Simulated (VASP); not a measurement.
# LaMg (Pm-3m) in VASP: a series of runs, part 2 of 2

VASP 6.6.1. Earlier steps stand in the parts before.

## 4. Relaxation of cell and atoms, r2SCAN, target pressure 2 GPa, at which the enthalpy is minimised

POSCAR reads:

```
LaMg
1.0
    3.9650000000      0.0000000000      0.0000000000
    0.0000000000      3.9650000000      0.0000000000
    0.0000000000      0.0000000000      3.9650000000
La Mg
1 1
Direct
    0.5000000000      0.5000000000      0.5000000000
    0.0000000000      0.0000000000      0.0000000000
```

INCAR.step1 reads:

```
SYSTEM = LaMg
PREC = Accurate
ENCUT = 600
ISMEAR = 1
SIGMA = 0.1
LREAL = .False.
LASPH = .True.
NELM = 80
GGA = PE
ALGO = Normal
EDIFF = 1E-4
LWAVE = .True.
LCHARG = .False.
```

INCAR.step2 reads:

```
SYSTEM = LaMg
PREC = Accurate
ENCUT = 600
EDIFF = 1E-6
ISMEAR = 1
SIGMA = 0.1
LREAL = .False.
LASPH = .True.
NELM = 80
ALGO = Normal
ISIF = 3
LWAVE = .False.
LCHARG = .False.
METAGGA = R2SCAN
LMIXTAU = .True.
IBRION = 2
NSW = 80
EDIFFG = -0.05
PSTRESS = 20.0
ISTART = 1
```

KPOINTS reads:

```
regular mesh
0
Gamma
  6 6 6
  0 0 0
```

Potentials or basis: VASP PAW PBE potentials, release 64 (La, Mg).

Started as:

```sh
$ cat potpaw_PBE.64/La/POTCAR potpaw_PBE.64/Mg/POTCAR > POTCAR
$ cp INCAR.step1 INCAR
$ mpirun -np 1 vasp_std > vasp.out
$ cp INCAR.step2 INCAR
$ mpirun -np 1 vasp_std > vasp.out
```

OUTCAR:

```text
SYSTEM = LaMg
   PREC = Accurate
   ENCUT = 600
   EDIFF = 1E-6
   ISMEAR = 1
   LREAL = .False.
   LASPH = .True.
   NELM = 80
   ISIF = 3
   METAGGA = R2SCAN
   IBRION = 2
   NSW = 80
   EDIFFG = -0.05
   PSTRESS = 20.0
   ISTART = 1

 ion  position               nearest neighbor table
   1  0.500  0.500  0.500-   2 3.43   2 3.43   2 3.43   2 3.43   2 3.43   2 3.43   2 3.43   2 3.43

   2  0.000  0.000  0.000-   1 3.43   1 3.43   1 3.43   1 3.43   1 3.43   1 3.43   1 3.43   1 3.43

  LATTYP: Found a simple cubic cell.
 ALAT       =     3.9650000000

  Lattice vectors:

 A1 = (   3.9650000000,   0.0000000000,   0.0000000000)
 A2 = (   0.0000000000,   3.9650000000,   0.0000000000)
 A3 = (   0.0000000000,   0.0000000000,   3.9650000000)

Analysis of symmetry for initial positions (statically):
=====================================================================
 Subroutine PRICEL returns:
 Original cell was already a primitive cell.

 Routine SETGRP: Setting up the symmetry group for a
 simple cubic supercell.

 Subroutine GETGRP returns: Found 48 space group operations
 (whereof 48 operations were pure point group operations)
 out of a pool of 48 trial point group operations.

The static configuration has the point symmetry O_h .

Analysis of symmetry for dynamics (positions and initial velocities):
=====================================================================
 Subroutine PRICEL returns:
 Original cell was already a primitive cell.

 Routine SETGRP: Setting up the symmetry group for a
 simple cubic supercell.

 Subroutine GETGRP returns: Found 48 space group operations
 (whereof 48 operations were pure point group operations)
 out of a pool of 48 trial point group operations.

The dynamic configuration has the point symmetry O_h .

 Subroutine INISYM returns: Found 48 space group operations
 (whereof 48 operations are pure point group operations),
 and found     1 'primitive' translations

----------------------------------------------------------------------------------------

                                     Primitive cell

  volume of cell :      62.3347

  direct lattice vectors                    reciprocal lattice vectors
     3.965000000  0.000000000  0.000000000     0.252206810  0.000000000  0.000000000
     0.000000000  3.965000000  0.000000000     0.000000000  0.252206810  0.000000000
     0.000000000  0.000000000  3.965000000     0.000000000  0.000000000  0.252206810

  length of vectors
     3.965000000  3.965000000  3.965000000     0.252206810  0.252206810  0.252206810

  position of ions in fractional coordinates (direct lattice)
     0.500000000  0.500000000  0.500000000
     0.000000000  0.000000000  0.000000000

  ion indices of the primitive-cell ions
   primitive index   ion index
                 1           1
[... 107 lines left out ...]

--------------------------------------- Ionic step        1  -------------------------------------------

 number of electron      12.9999999 magnetization

 Free energy of the ion-electron system (eV)
  ---------------------------------------------------
  ext. energy  EPLUGINS =         0.00000000
  ---------------------------------------------------
  free energy    TOTEN  =       -34.14076061 eV

  energy without entropy =      -34.14147058  energy(sigma->0) =      -34.14099727

------------------------ aborting loop because EDIFF is reached ----------------------------------------

  FORCE on cell =-STRESS in cart. coord.  units (eV):
  Direction    XX          YY          ZZ          XY          YZ          ZX
  --------------------------------------------------------------------------------------
  -------------------------------------------------------------------------------------
  Total        0.2429510      0.2429510      0.2429510      0.0000000      0.0000000     -0.0000000
  in kB        6.2445285      6.2445285      6.2445285      0.0000000      0.0000000     -0.0000000
  external PRESSURE =     -13.7554715 kB  Pullay stress =      20.0000000 kB

 VOLUME and BASIS-vectors are now :
 -----------------------------------------------------------------------------
  energy-cutoff  :      600.00
  volume of cell :       62.33
      direct lattice vectors                 reciprocal lattice vectors
     3.965000000  0.000000000  0.000000000     0.252206810  0.000000000  0.000000000
     0.000000000  3.965000000  0.000000000     0.000000000  0.252206810  0.000000000
     0.000000000  0.000000000  3.965000000     0.000000000  0.000000000  0.252206810

 POSITION                                       TOTAL-FORCE (eV/Angst)
 -----------------------------------------------------------------------------------
      1.98250      1.98250      1.98250         0.000000      0.000000      0.000000
      0.00000      0.00000      0.00000         0.000000      0.000000      0.000000
 -----------------------------------------------------------------------------------
    total drift:                                0.000000      0.000000     -0.000000

  FREE ENERGIE OF THE ION-ELECTRON SYSTEM (eV)
  ---------------------------------------------------
  free  energy   TOTEN  =       -34.1407606086 eV

  energy  without entropy=      -34.1414705784  energy(sigma->0) =      -34.14099727

  enthalpy is  TOTEN    =       -33.3626362904 eV   P V=        0.7781243182

--------------------------------------- Ionic step        2  -------------------------------------------

 number of electron      13.0000002 magnetization

 Free energy of the ion-electron system (eV)
  ---------------------------------------------------
  ext. energy  EPLUGINS =         0.00000000
  ---------------------------------------------------
  free energy    TOTEN  =       -34.12013378 eV

  energy without entropy =      -34.11915459  energy(sigma->0) =      -34.11980739

 E-fermi :   5.7510     XC(G=0):  -9.7685

 val. band max:        5.6989793850   @ k =   0.1667   0.1667   0.1667
 cond. band min:       5.7927802086   @ k =   0.5000   0.5000   0.0000
 fundamental gap:      0.0938008236
 Fermi energy:         5.7510136348

 k-point     1 :       0.0000    0.0000    0.0000
  band No.  band energies     occupation
      1     -28.2481      2.00000
      2     -11.2783      2.00000
      3     -11.2783      2.00000
      4     -11.2783      2.00000
      5       0.6950      2.00000
      6       5.2266      2.00000
      7       5.2266      2.00000
      8       7.8479      0.00000
      9       7.8479      0.00000
     10       7.8479      0.00000
[... 235 lines left out ...]
 k-point    20 :       0.5000    0.5000    0.5000
  band No.  band energies     occupation
      1     -28.1211      2.00000
      2     -11.6753      2.00000
      3     -11.6753      2.00000
      4     -11.6753      2.00000
      5       4.0512      2.00000
      6       4.0512      2.00000
      7       4.0512      2.00000
      8       6.3681     -0.00000
      9       7.9837      0.00000
     10       7.9837      0.00000

------------------------ aborting loop because EDIFF is reached ----------------------------------------

  FORCE on cell =-STRESS in cart. coord.  units (eV):
  Direction    XX          YY          ZZ          XY          YZ          ZX
  --------------------------------------------------------------------------------------
  -------------------------------------------------------------------------------------
  Total        0.8131422      0.8131422      0.8131422      0.0000000     -0.0000000      0.0000000
  in kB       21.7308176     21.7308176     21.7308176      0.0000000     -0.0000000      0.0000000
  external PRESSURE =       1.7308176 kB  Pullay stress =      20.0000000 kB

 VOLUME and BASIS-vectors are now :
 -----------------------------------------------------------------------------
  energy-cutoff  :      600.00
  volume of cell :       59.95
      direct lattice vectors                 reciprocal lattice vectors
     3.913815453 -0.000000000 -0.000000000     0.255505149 -0.000000000  0.000000000
     0.000000000  3.913815453  0.000000000     0.000000000  0.255505149 -0.000000000
    -0.000000000  0.000000000  3.913815453     0.000000000 -0.000000000  0.255505149

 POSITION                                       TOTAL-FORCE (eV/Angst)
 -----------------------------------------------------------------------------------
      1.95691      1.95691      1.95691        -0.000000      0.000000      0.000000
      0.00000      0.00000      0.00000         0.000000     -0.000000      0.000000
 -----------------------------------------------------------------------------------
    total drift:                                0.000000     -0.000000     -0.000000

  FREE ENERGIE OF THE ION-ELECTRON SYSTEM (eV)
  ---------------------------------------------------
  free  energy   TOTEN  =       -34.1201337836 eV

  energy  without entropy=      -34.1191545910  energy(sigma->0) =      -34.11980739

  enthalpy is  TOTEN    =       -33.3717567620 eV   P V=        0.7483770216

 reached required accuracy - stopping structural energy minimisation
```

Run time: 88 s. Hardware: 1 thread of AMD EPYC 9R45 (Zen 5), shared host; peak memory 0.18 GiB.

Results:

```
Free energy                                                : -34.1201 eV
Relaxed volume                                             : 29.98 Å³/atom
Relaxed cell                                               : a = 3.914 Å, b = 3.914 Å, c = 3.914 Å, α = 90.00°, β = 90.00°, γ = 90.00°
Space group after relaxing (to 0.1 Å)                      : Pm-3m (No. 221)
Energy change on relaxing (the run minimises the enthalpy) : +10.3 meV/atom
Ionic steps                                                : 2
Pressure after relaxing                                    : 2.2 GPa
Band gap on the k mesh                                     : zero (an odd number of electrons rules out a gap without spin polarisation)
```

The path:
```csv
step,energy change (eV),largest force (eV/Å),pressure (GPa),volume (Å³)
1,0.0000,0.0000,0.62,62.33
2,0.0206,0.0000,2.17,59.95
```

Final structure:
```cif
data_structure
_symmetry_space_group_name_H-M 'P 1'
_symmetry_Int_Tables_number 1
_cell_length_a 3.9138
_cell_length_b 3.9138
_cell_length_c 3.9138
_cell_angle_alpha 90.000
_cell_angle_beta 90.000
_cell_angle_gamma 90.000
_cell_volume 59.95
loop_
_atom_site_label
_atom_site_type_symbol
_atom_site_fract_x
_atom_site_fract_y
_atom_site_fract_z
_atom_site_occupancy
La1 La 0.50000 0.50000 0.50000 1
Mg1 Mg 0.00000 0.00000 0.00000 1
```

Caveat: the cell is relaxed towards a set pressure, so the run minimises the enthalpy, not the energy; the PAW data sets were made with another functional, which shifts forces and pressure a little; spin-orbit coupling is left out, which moves the levels of the heavy elements.

## 5. Relaxation of cell and atoms, r2SCAN, target pressure 5 GPa, at which the enthalpy is minimised

POSCAR is that of step 4.

INCAR.step1 reads:

```
SYSTEM = LaMg
PREC     = Accurate       ! precision mode
ENCUT    = 600            ! plane-wave cutoff, eV
ISMEAR   = 1              ! smearing method
SIGMA    = 0.1            ! smearing width, eV
LREAL    = .False.        ! projectors in reciprocal space
LASPH    = .True.         ! aspherical terms in the spheres
NELM     = 80             ! most SCF steps
GGA      = PE             ! functional
ALGO     = Normal         ! electronic algorithm
EDIFF    = 1E-4           ! SCF threshold, eV
LWAVE    = .True.         ! write WAVECAR
LCHARG   = .False.        ! write CHGCAR
```

INCAR.step2 reads:

```
SYSTEM = LaMg
PREC     = Accurate       ! precision mode
ENCUT    = 600            ! plane-wave cutoff, eV
EDIFF    = 1E-6           ! SCF threshold, eV
ISMEAR   = 1              ! smearing method
SIGMA    = 0.1            ! smearing width, eV
LREAL    = .False.        ! projectors in reciprocal space
LASPH    = .True.         ! aspherical terms in the spheres
NELM     = 80             ! most SCF steps
ALGO     = Normal         ! electronic algorithm
ISIF     = 3              ! what is computed and relaxed
LWAVE    = .False.        ! write WAVECAR
LCHARG   = .False.        ! write CHGCAR
METAGGA  = R2SCAN         ! meta-GGA
LMIXTAU  = .True.       
IBRION   = 2              ! ionic algorithm
NSW      = 80             ! ionic steps
EDIFFG   = -0.05          ! ionic threshold
PSTRESS  = 50.0         
ISTART   = 1
```

KPOINTS is that of step 4.

Started as:

```sh
$ cat potpaw_PBE.64/La/POTCAR potpaw_PBE.64/Mg/POTCAR > POTCAR
$ cp INCAR.step1 INCAR
$ mpirun -np 1 vasp_std > vasp.out
$ cp INCAR.step2 INCAR
$ mpirun -np 1 vasp_std > vasp.out
```

It took 2 min on 1 thread of AMD EPYC 9R45 (Zen 5), shared host; peak memory 0.19 GiB.

The run converged. Its results:

```
Free energy                                                : -34.0389 eV
Relaxed volume                                             : 28.14 Å³/atom
Relaxed cell                                               : a = 3.832 Å, b = 3.832 Å, c = 3.832 Å, α = 90.00°, β = 90.00°, γ = 90.00°
Space group after relaxing (to 0.1 Å)                      : Pm-3m (No. 221)
Energy change on relaxing (the run minimises the enthalpy) : +50.9 meV/atom
Ionic steps                                                : 3
Pressure after relaxing                                    : 5.0 GPa
Band gap on the k mesh                                     : zero (an odd number of electrons rules out a gap without spin polarisation)
```

Step by step:
| step | energy change (eV) | largest force (eV/Å) | pressure (GPa) | volume (Å³) |
| --- | --- | --- | --- | --- |
| 1 | 0.0000 | 0.0000 | 0.62 | 62.33 |
| 2 | 0.1475 | 0.0000 | 6.19 | 54.97 |
| 3 | 0.1019 | 0.0000 | 5.01 | 56.28 |

Final structure:
```
La Mg
1.0
     3.83213    0.00000    0.00000
     0.00000    3.83213    0.00000
     0.00000    0.00000    3.83213
La Mg
1 1
Cartesian
  1.9161 1.9161 1.9161
  0.0000 0.0000 0.0000
```

Levels at points of the mesh, in eV from the Fermi level:
| k point | band 4 | band 5 | band 6 | band 7 | band 8 | band 9 | band 10 |
| --- | --- | --- | --- | --- | --- | --- | --- |
| (0.00, 0.00, 0.00) | -16.83 | -5.12 | -0.60 | -0.60 | 2.28 | 2.28 | 2.28 |
| (0.50, 0.00, 0.00) | -16.76 | -2.37 | -1.92 | 0.37 | 1.53 | 1.53 | 1.85 |
| (0.50, 0.50, 0.00) | -16.69 | -3.17 | 0.09 | 0.78 | 0.78 | 2.31 | 2.38 |
| (0.50, 0.50, 0.50) | -17.31 | -1.82 | -1.82 | -1.82 | 0.73 | 2.44 | 2.44 |

Caveat: the cell is relaxed towards a set pressure, so the run minimises the enthalpy, not the energy; the PAW data sets were made with another functional, which shifts forces and pressure a little; spin-orbit coupling is left out, which moves the levels of the heavy elements.

## 6. Relaxation of cell and atoms, r2SCAN, target pressure 10 GPa, at which the enthalpy is minimised

POSCAR is that of step 5.

INCAR.step1 reads:

```
PREC     = Accurate       # precision mode
ENCUT    = 600            # plane-wave cutoff, eV
ISMEAR   = 1              # smearing method
SIGMA    = 0.1            # smearing width, eV
LREAL    = False          # projectors in reciprocal space
LASPH    = True           # aspherical terms in the spheres
NELM     = 100            # most SCF steps
GGA      = PE             # functional
ALGO     = Normal         # electronic algorithm
EDIFF    = 1E-4           # SCF threshold, eV
LWAVE    = True           # write WAVECAR
LCHARG   = False          # write CHGCAR
```

INCAR.step2 reads:

```
PREC     = Accurate       # precision mode
ENCUT    = 600            # plane-wave cutoff, eV
EDIFF    = 1E-6           # SCF threshold, eV
ISMEAR   = 1              # smearing method
SIGMA    = 0.1            # smearing width, eV
LREAL    = False          # projectors in reciprocal space
LASPH    = True           # aspherical terms in the spheres
NELM     = 100            # most SCF steps
ALGO     = Normal         # electronic algorithm
ISIF     = 3              # what is computed and relaxed
LWAVE    = False          # write WAVECAR
LCHARG   = False          # write CHGCAR
METAGGA  = R2SCAN         # meta-GGA
LMIXTAU  = True         
IBRION   = 2              # ionic algorithm
NSW      = 80             # ionic steps
EDIFFG   = -0.05          # ionic threshold
PSTRESS  = 100.0        
ISTART   = 1
```

KPOINTS reads:

```
regular mesh
0
Gamma
  6 6 6
```

Potentials or basis: VASP PAW PBE potentials, release 64 (La, Mg).

Started as:

```sh
$ cat potpaw_PBE.64/La/POTCAR potpaw_PBE.64/Mg/POTCAR > POTCAR
$ cp INCAR.step1 INCAR
$ mpirun -np 1 vasp_std > vasp.out
$ cp INCAR.step2 INCAR
$ mpirun -np 1 vasp_std > vasp.out
```

It took 1.8 min on 1 thread of AMD EPYC 9R45 (Zen 5), shared host; peak memory 0.19 GiB.

It converged, with:

```
Free energy                                                : -33.8117 eV
Relaxed volume                                             : 25.66 Å³/atom
Relaxed cell                                               : a = 3.716 Å, b = 3.716 Å, c = 3.716 Å, α = 90.00°, β = 90.00°, γ = 90.00°
Space group after relaxing (to 0.1 Å)                      : Pm-3m (No. 221)
Energy change on relaxing (the run minimises the enthalpy) : +164.5 meV/atom
Ionic steps                                                : 3
Pressure after relaxing                                    : 10.0 GPa
Band gap on the k mesh                                     : zero (an odd number of electrons rules out a gap without spin polarisation)
```

The path:
```csv
step,energy change (eV),largest force (eV/Å),pressure (GPa),volume (Å³)
1,0.0000,0.0000,0.62,62.33
2,0.6476,0.0000,15.64,47.29
3,0.3291,0.0000,9.98,51.33
```

Final structure:
```cif
data_structure
_symmetry_space_group_name_H-M 'P 1'
_symmetry_Int_Tables_number 1
_cell_length_a 3.7163
_cell_length_b 3.7163
_cell_length_c 3.7163
_cell_angle_alpha 90.000
_cell_angle_beta 90.000
_cell_angle_gamma 90.000
_cell_volume 51.33
loop_
_atom_site_label
_atom_site_type_symbol
_atom_site_fract_x
_atom_site_fract_y
_atom_site_fract_z
_atom_site_occupancy
La1 La 0.50000 0.50000 0.50000 1
Mg1 Mg 0.00000 0.00000 0.00000 1
```

Levels at points of the mesh, in eV from the Fermi level:
```
           k point  band 5  band 6  band 7  band 8  band 9  band 10
(0.00, 0.00, 0.00)   -5.18   -0.74   -0.74    2.56    2.56     2.56
(0.50, 0.00, 0.00)   -2.37   -1.63    0.34    1.65    1.65     1.97
(0.50, 0.50, 0.00)   -3.37    0.16    1.03    1.03    2.47     2.56
(0.50, 0.50, 0.50)   -2.01   -2.01   -2.01    0.90    2.74     2.74
```

Caveat: the cell is relaxed towards a set pressure, so the run minimises the enthalpy, not the energy; the volume moved by over 15 % at a fixed basis, so the end points are rough; the PAW data sets were made with another functional, which shifts forces and pressure a little; spin-orbit coupling is left out, which moves the levels of the heavy elements.

## 7. Summary

```tsv
cell	gap on the mesh (eV)	pressure (GPa)
relaxed to -2 GPa	none	-1.8
relaxed	none	0.0
relaxed to 2 GPa	none	2.2
relaxed to 5 GPa	none	5.0
relaxed to 10 GPa	none	10.0
```

Alike in all rows: task relaxation of cell and atoms; level r2SCAN; potentials or basis VASP PAW PBE potentials, release 64 (La, Mg); no spin polarisation; k mesh 6 × 6 × 6; cutoff (eV) 600; smearing methfessel-paxton 0.1 eV.

Caveats: the PAW data sets were made with another functional, which shifts forces and pressure a little; spin-orbit coupling is left out, which moves the levels of the heavy elements; the cell is relaxed towards a set pressure, so the run minimises the enthalpy, not the energy (at least some runs); the volume moved by over 15 % at a fixed basis, so the end points are rough (at least some runs).

Absolute energies hang on the potentials; compare differences alone.

The gap in the log of VASP goes by the Fermi energy; the results here count the filled bands.